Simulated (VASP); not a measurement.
# ZrHg (P4mm) in VASP: single point with PBEsol

Aim: the single point of ZrHg with PBEsol.

Everything below comes from runs of VASP 6.6.1. Logs are shortened: lines on timing, memory, paths and dates and some standing lists are left out, and cuts for length are marked.

### 1 The cell of the first run

It takes space group P4mm (No. 99, tetragonal). Conventional cell: a = 3.147 Å, b = 3.147 Å, c = 4.170 Å, α = 90.00°, β = 90.00°, γ = 90.00°. Zr (site symmetry 4mm) has 8 Hg at 2.98 to 3.12 Å and 4 Zr at 3.15 Å within 3.9 Å. Hg (site symmetry 4mm) has 8 Zr at 2.98 to 3.12 Å and 4 Hg at 3.15 Å within 3.9 Å.

### 2 Single point, PBEsol

File INCAR:

```
ALGO = Fast
EDIFF = 1E-7
ENCUT = 520
GGA = PS
ISIF = 2
ISMEAR = 0
LASPH = True
LCHARG = True
LELF = True
LREAL = False
LVHAR = True
LWAVE = False
NBANDS = 19
NELM = 60
PREC = Accurate
SIGMA = 0.15
```

File KPOINTS:

```
k-points
0
Gamma
  16 16 12
```

File POSCAR:

```
ZrHg
1.0
    3.1470000000      0.0000000000      0.0000000000
    0.0000000000      3.1470000000      0.0000000000
    0.0000000000      0.0000000000      4.1700000000
Zr Hg
1 1
Direct
    0.5000000000      0.5000000000      0.5000000000
    0.0000000000      0.0000000000      0.0239808153
```

Potentials or basis: VASP PAW PBE potentials, release 64 (Zr_sv, Hg).

Started as:

```
$ cat potpaw_PBE.64/Zr_sv/POTCAR potpaw_PBE.64/Hg/POTCAR > POTCAR
$ mpirun -np 1 vasp_std > vasp.out
```

OUTCAR:

```text
EDIFF = 1E-7
   ENCUT = 520
   GGA = PS
   ISIF = 2
   ISMEAR = 0
   LASPH = True
   LREAL = False
   NELM = 60
   PREC = Accurate

 ion  position               nearest neighbor table
   1  0.500  0.500  0.500-   2 2.98   2 2.98   2 2.98   2 2.98   2 3.12   2 3.12   2 3.12   2 3.12

   2  0.000  0.000  0.024-   1 2.98   1 2.98   1 2.98   1 2.98   1 3.12   1 3.12   1 3.12   1 3.12

  LATTYP: Found a simple tetragonal cell.
 ALAT       =     3.1470000000
 C/A-ratio  =     1.3250714967

  Lattice vectors:

 A1 = (   3.1470000000,   0.0000000000,   0.0000000000)
 A2 = (   0.0000000000,   3.1470000000,   0.0000000000)
 A3 = (   0.0000000000,   0.0000000000,   4.1700000000)

Analysis of symmetry for initial positions (statically):
=====================================================================
 Subroutine PRICEL returns:
 Original cell was already a primitive cell.

 Routine SETGRP: Setting up the symmetry group for a
 simple tetragonal supercell.

 Subroutine GETGRP returns: Found  8 space group operations
 (whereof  8 operations were pure point group operations)
 out of a pool of 16 trial point group operations.

The static configuration has the point symmetry C_4v.

Analysis of symmetry for dynamics (positions and initial velocities):
=====================================================================
 Subroutine PRICEL returns:
 Original cell was already a primitive cell.

 Routine SETGRP: Setting up the symmetry group for a
 simple tetragonal supercell.

 Subroutine GETGRP returns: Found  8 space group operations
 (whereof  8 operations were pure point group operations)
 out of a pool of 16 trial point group operations.

The dynamic configuration has the point symmetry C_4v.

 Subroutine INISYM returns: Found  8 space group operations
 (whereof  8 operations are pure point group operations),
 and found     1 'primitive' translations

----------------------------------------------------------------------------------------

                                     Primitive cell

  volume of cell :      41.2980

  direct lattice vectors                    reciprocal lattice vectors
     3.147000000  0.000000000  0.000000000     0.317762949  0.000000000  0.000000000
     0.000000000  3.147000000  0.000000000     0.000000000  0.317762949  0.000000000
     0.000000000  0.000000000  4.170000000     0.000000000  0.000000000  0.239808153

  length of vectors
     3.147000000  3.147000000  4.170000000     0.317762949  0.317762949  0.239808153

  position of ions in fractional coordinates (direct lattice)
     0.500000000  0.500000000  0.500000000
     0.000000000  0.000000000  0.023980815

  ion indices of the primitive-cell ions
   primitive index   ion index
                 1           1
                 2           2

----------------------------------------------------------------------------------------

 KPOINTS: k-points

Automatic generation of k-mesh.
 Grid dimensions read from file:
 generate k-points for:   16   16   12

 Generating k-lattice:

  Cartesian coordinates                     Fractional coordinates (reciprocal lattice)
     0.019860184  0.000000000  0.000000000     0.062500000  0.000000000  0.000000000
     0.000000000  0.019860184  0.000000000     0.000000000  0.062500000  0.000000000
     0.000000000  0.000000000  0.019984013     0.000000000  0.000000000  0.083333333

  Length of vectors
     0.019860184  0.019860184  0.019984013

  Shift w.r.t. Gamma in fractional coordinates (k-lattice)
     0.000000000  0.000000000  0.000000000

 Subroutine IBZKPT returns following result:
 ===========================================

 Found    315 irreducible k-points:

 Following reciprocal coordinates:
            Coordinates               Weight
  0.000000  0.000000  0.000000      1.000000
  0.062500  0.000000  0.000000      4.000000
  0.125000  0.000000  0.000000      4.000000
  0.187500  0.000000  0.000000      4.000000
  0.250000  0.000000  0.000000      4.000000
  0.312500  0.000000  0.000000      4.000000
[... 16 lines left out ...]
  0.437500  0.125000  0.000000      8.000000
  0.500000  0.125000  0.000000      4.000000
 [... further k-points ...]
   k-points           NKPTS =    315   k-points in BZ     NKDIM =    315   number of bands    NBANDS=     19
   number of dos      NEDOS =    301   number of ions     NIONS =      2
   total plane-waves  NPLWV =  18432
   dimension x,y,z NGX =    24 NGY =   24 NGZ =   32
   dimension x,y,z NGXF=    48 NGYF=   48 NGZF=   64
   ions per type =               1   1
   NGX,Y,Z   is equivalent  to a cutoff of  12.68, 12.68, 12.76 a.u.
   NGXF,Y,Z  is equivalent  to a cutoff of  25.36, 25.36, 25.51 a.u.
 SYSTEM =  unknown system
   PREC   = accura    normal or accurate (medium, high low for compatibility)
   ISTART =      0    job   : 0-new  1-cont  2-samecut
   ICHARG =      2    charge: 1-file 2-atom 10-const
   ISPIN  =      1    spin polarized calculation?
   LNONCOLLINEAR =      F non collinear calculations
   LSORBIT =      F    spin-orbit coupling
   LASPH  =      T    aspherical Exc in radial PAW
   ENCUT  =  520.0 eV  38.22 Ry    6.18 a.u.   5.85  5.85  7.75*2*pi/ulx,y,z
   NELM   =     60;   NELMIN=  2; NELMDL= -5     # of ELM steps
   EDIFF  = 0.1E-06   stopping-criterion for ELM
   LREAL  =      F    real-space projection
   EDIFFG = 0.1E-05   stopping-criterion for IOM
   NSW    =      0    number of steps for IOM
   IBRION =     -1    ionic relax: 0-MD 1-quasi-New 2-CG
   NFREE  =      0    steps in history (QN), initial steepest desc. (CG)
   ISIF   =      2    stress and relaxation
   ISYM   =      2    0-nonsym 1-usesym 2-fastsym
   POTIM  = 0.5000    time-step for ionic-motion
   TEBEG  =    0.0;   TEEND  =   0.0 temperature during run
   PSTRESS=    0.0 pullay stress
   NELECT =      24.0000    total number of electrons
   NUPDOWN=      -1.0000    fix difference up-down
   EMIN   =  10.00;   EMAX   =-10.00  energy-range for DOS
   EFERMI =   0.00;   METHOD = LEGACY
   ISMEAR =     0;   SIGMA  =   0.15  broadening in eV -4-tet -1-fermi 0-gaus
   EFERMI_NEDOS =   21; number of points for ismear=-14 and -15
   IALGO  =     68    algorithm
   IMIX   =      4    mixing-type and parameters
     AMIX     =   0.40;   BMIX     =  1.00
     AMIX_MAG =   1.60;   BMIX_MAG =  1.00
  volume/ion in A,a.u.               =      20.65       139.35
  Fermi-wavevector in a.u.,A,eV,Ry     =   1.366162  2.581671 25.393879  1.866397
  Thomas-Fermi vector in A             =   2.492326
   LORBIT       =      0    0 simple, 1 ext, 2 COOP (PROOUT), +10 PAW based schemes
   GGA     = PS    functional components
   LHFCALC =     F    Hartree Fock is set to
   AEXX    =    0.0000 exact exchange contribution
   IVDW    =     0    specifies the selected vdW correction
   LEPSILON=     F    determine dielectric tensor
   LRPA    =     F    only Hartree local field effects (RPA)
 non-spin polarized calculation
 RMM-DIIS sequential band-by-band and
 Gauss-broadening in eV      SIGMA  =   0.15
  energy-cutoff  :      520.00
  volume of cell :       41.30
 maximum number of plane-waves:      1144
 NGX is ok and might be reduce to    24
   NGX = 11   NGY = 11   NGZ = 15

 number of electron      24.0000001 magnetization

 Free energy of the ion-electron system (eV)
  ---------------------------------------------------
  ext. energy  EPLUGINS =         0.00000000
  ---------------------------------------------------
  free energy    TOTEN  =       -10.23528498 eV

  energy without entropy =      -10.21232877  energy(sigma->0) =      -10.22380687

 E-fermi :   7.0839     XC(G=0): -11.8121

 val. band max:        7.0813332727   @ k =   0.1875   0.1875   0.0833
 cond. band min:       7.0878361090   @ k =   0.1875   0.1875   0.1667
 fundamental gap:      0.0065028363
 Fermi energy:         7.0838905122

 k-point     1 :       0.0000    0.0000    0.0000
  band No.  band energies     occupation
      1     -41.7580      2.00000
      2     -19.9338      2.00000
      3     -19.4644      2.00000
      4     -19.4644      2.00000
      5      -1.8370      2.00000
      6      -1.1980      2.00000
[... 11 lines left out ...]
     18      14.8844      0.00000
     19      15.6386      0.00000

 k-point     2 :       0.0625    0.0000    0.0000
  band No.  band energies     occupation
      1     -41.7557      2.00000
      2     -19.9314      2.00000
      3     -19.4895      2.00000
      4     -19.4623      2.00000
      5      -1.7614      2.00000
      6      -1.1666      2.00000
[... 11 lines left out ...]
     18      15.1145      0.00000
     19      16.0819      0.00000

 k-point     3 :       0.1250    0.0000    0.0000
  band No.  band energies     occupation
      1     -41.7493      2.00000
      2     -19.9245      2.00000
      3     -19.5607      2.00000
      4     -19.4565      2.00000
      5      -1.5562      2.00000
      6      -1.0587      2.00000
[... 11 lines left out ...]
     18      15.7034      0.00000
     19      16.4124      0.00000

 k-point     4 :       0.1875    0.0000    0.0000
  band No.  band energies     occupation
      1     -41.7397      2.00000
      2     -19.9142      2.00000
      3     -19.6655      2.00000
      4     -19.4477      2.00000
      5      -1.3193      2.00000
      6      -0.7971      2.00000
[... 11 lines left out ...]
     18      16.4464      0.00000
     19      16.5055      0.00000

 k-point     5 :       0.2500    0.0000    0.0000
  band No.  band energies     occupation
      1     -41.7283      2.00000
      2     -19.9020      2.00000
      3     -19.7869      2.00000
      4     -19.4374      2.00000
      5      -1.1616      2.00000
      6      -0.4952      2.00000
[... 11 lines left out ...]
     18      16.2609      0.00000
     19      17.4451      0.00000

 k-point     6 :       0.3125    0.0000    0.0000
  band No.  band energies     occupation
      1     -41.7169      2.00000
      2     -19.9062      2.00000
      3     -19.8896      2.00000
      4     -19.4270      2.00000
      5      -1.0588      2.00000
      6      -0.4123      2.00000
[... 11 lines left out ...]
     18      15.9272      0.00000
     19      18.4894      0.00000

 k-point     7 :       0.3750    0.0000    0.0000
  band No.  band energies     occupation
      1     -41.7072      2.00000
      2     -20.0052      2.00000
      3     -19.8793      2.00000
      4     -19.4182      2.00000
      5      -0.9859      2.00000
      6      -0.4929      2.00000
[... 11 lines left out ...]
     18      15.4794      0.00000
     19      18.9747      0.00000

 k-point     8 :       0.4375    0.0000    0.0000
  band No.  band energies     occupation
      1     -41.7007      2.00000
      2     -20.0706      2.00000
      3     -19.8724      2.00000
      4     -19.4123      2.00000
      5      -0.9402      2.00000
      6      -0.5469      2.00000
[... 256 lines left out ...]
 k-point    20 :       0.2500    0.1250    0.0000
  band No.  band energies     occupation
      1     -41.7199      2.00000
      2     -19.8918      2.00000
      3     -19.7760      2.00000
      4     -19.5299      2.00000
      5      -0.9009      2.00000
      6      -0.4694      2.00000
[... 11 lines left out ...]
     18      14.8262      0.00000
     19      17.3458      0.00000

 k-point    21 :       0.3125    0.1250    0.0000
  band No.  band energies     occupation
      1     -41.7085      2.00000
      2     -19.8940      2.00000
      3     -19.8790      2.00000
      4     -19.5183      2.00000
      5      -0.8193      2.00000
      6      -0.4445      2.00000
[... 11 lines left out ...]
     18      15.1833      0.00000
     19      17.3510      0.00000

 k-point    22 :       0.3750    0.1250    0.0000
  band No.  band energies     occupation
      1     -41.6989      2.00000
      2     -19.9920      2.00000
      3     -19.8685      2.00000
      4     -19.5084      2.00000
      5      -0.7545      2.00000
      6      -0.5305      2.00000
[... 11 lines left out ...]
     18      15.5243      0.00000
     19      17.4646      0.00000

 k-point    23 :       0.4375    0.1250    0.0000
  band No.  band energies     occupation
      1     -41.6924      2.00000
      2     -20.0568      2.00000
      3     -19.8613      2.00000
      4     -19.5018      2.00000
      5      -0.7092      2.00000
      6      -0.5879      2.00000
[... 11 lines left out ...]
     18      16.4588      0.00000
     19      17.7948      0.00000

 k-point    24 :       0.5000    0.1250    0.0000
  band No.  band energies     occupation
      1     -41.6902      2.00000
      2     -20.0793      2.00000
      3     -19.8588      2.00000
      4     -19.4995      2.00000
      5      -0.6917      2.00000
      6      -0.6088      2.00000
[... 11 lines left out ...]
     18      17.2228      0.00000
     19      17.7618      0.00000

 [... further k-points ...]

------------------------ aborting loop because EDIFF is reached ----------------------------------------

  FORCE on cell =-STRESS in cart. coord.  units (eV):
  Direction    XX          YY          ZZ          XY          YZ          ZX
  --------------------------------------------------------------------------------------
  -------------------------------------------------------------------------------------
  Total       -0.0155699     -0.0155699      0.1668260      0.0000000      0.0000000      0.0000000
  in kB       -0.6040421     -0.6040421      6.4720951      0.0000000      0.0000000      0.0000000
  external PRESSURE =       1.7546703 kB  Pullay stress =       0.0000000 kB

 VOLUME and BASIS-vectors are now :
 -----------------------------------------------------------------------------
  energy-cutoff  :      520.00
  volume of cell :       41.30
      direct lattice vectors                 reciprocal lattice vectors
     3.147000000  0.000000000  0.000000000     0.317762949  0.000000000  0.000000000
     0.000000000  3.147000000  0.000000000     0.000000000  0.317762949  0.000000000
     0.000000000  0.000000000  4.170000000     0.000000000  0.000000000  0.239808153

 POSITION                                       TOTAL-FORCE (eV/Angst)
 -----------------------------------------------------------------------------------
      1.57350      1.57350      2.08500         0.000000      0.000000      0.524146
      0.00000      0.00000      0.10000        -0.000000     -0.000000     -0.524146
 -----------------------------------------------------------------------------------
    total drift:                                0.000000      0.000000     -0.000269

  FREE ENERGIE OF THE ION-ELECTRON SYSTEM (eV)
  ---------------------------------------------------
  free  energy   TOTEN  =       -10.2352849803 eV

  energy  without entropy=      -10.2123287685  energy(sigma->0) =      -10.22380687
```

It took 2.6 min on 1 thread of Intel Xeon Platinum 8488C (Sapphire Rapids), shared host; peak memory 0.36 GiB.

What came out:

* Free energy: -10.2353 eV
* Pressure: 0.2 GPa
* Largest force: 0.524 eV/Å
* Band gap on the k mesh: zero (band 12 reaches 7.88 eV, above the bottom of band 13 at 6.49 eV)

Forces on the atoms (eV/Å):
```
Zr   0.000  0.000  0.524
Hg   0.000  0.000 -0.524
```

Levels at points of the mesh, in eV from the Fermi level:
| k point | band 8 | band 9 | band 10 | band 11 | band 12 | band 13 | band 14 | band 15 | band 16 | band 17 |
| --- | --- | --- | --- | --- | --- | --- | --- | --- | --- | --- |
| (0.00, 0.00, 0.00) | -7.11 | -7.11 | -6.69 | -0.80 | -0.56 | 1.73 | 3.33 | 3.33 | 4.31 | 7.80 |
| (0.50, 0.00, 0.00) | -7.19 | -6.95 | -3.75 | -3.74 | -1.34 | -0.59 | 1.70 | 3.11 | 6.12 | 7.35 |
| (0.50, 0.50, 0.00) | -7.58 | -6.07 | -3.01 | 0.45 | 0.45 | 1.73 | 1.73 | 1.83 | 4.63 | 5.78 |
| (0.00, 0.00, 0.50) | -7.02 | -6.67 | -6.26 | -4.46 | -1.15 | 1.41 | 1.88 | 1.88 | 4.19 | 11.58 |
| (0.50, 0.00, 0.50) | -7.10 | -6.97 | -4.30 | -1.33 | -0.41 | -0.12 | 2.51 | 3.14 | 3.38 | 5.23 |
| (0.50, 0.50, 0.50) | -6.81 | -6.07 | -2.78 | -2.16 | -2.16 | -0.06 | 2.89 | 5.79 | 6.67 | 6.67 |

Caveat: the cell differs from its parent crystal (all Hg atoms moved -0.100 Å, as atom 2 towards its neighbour atom 2 (Hg) at 4.170 Å); the PAW data sets were made with another functional, which shifts forces and pressure a little; spin-orbit coupling is left out, which moves the levels of the heavy elements.
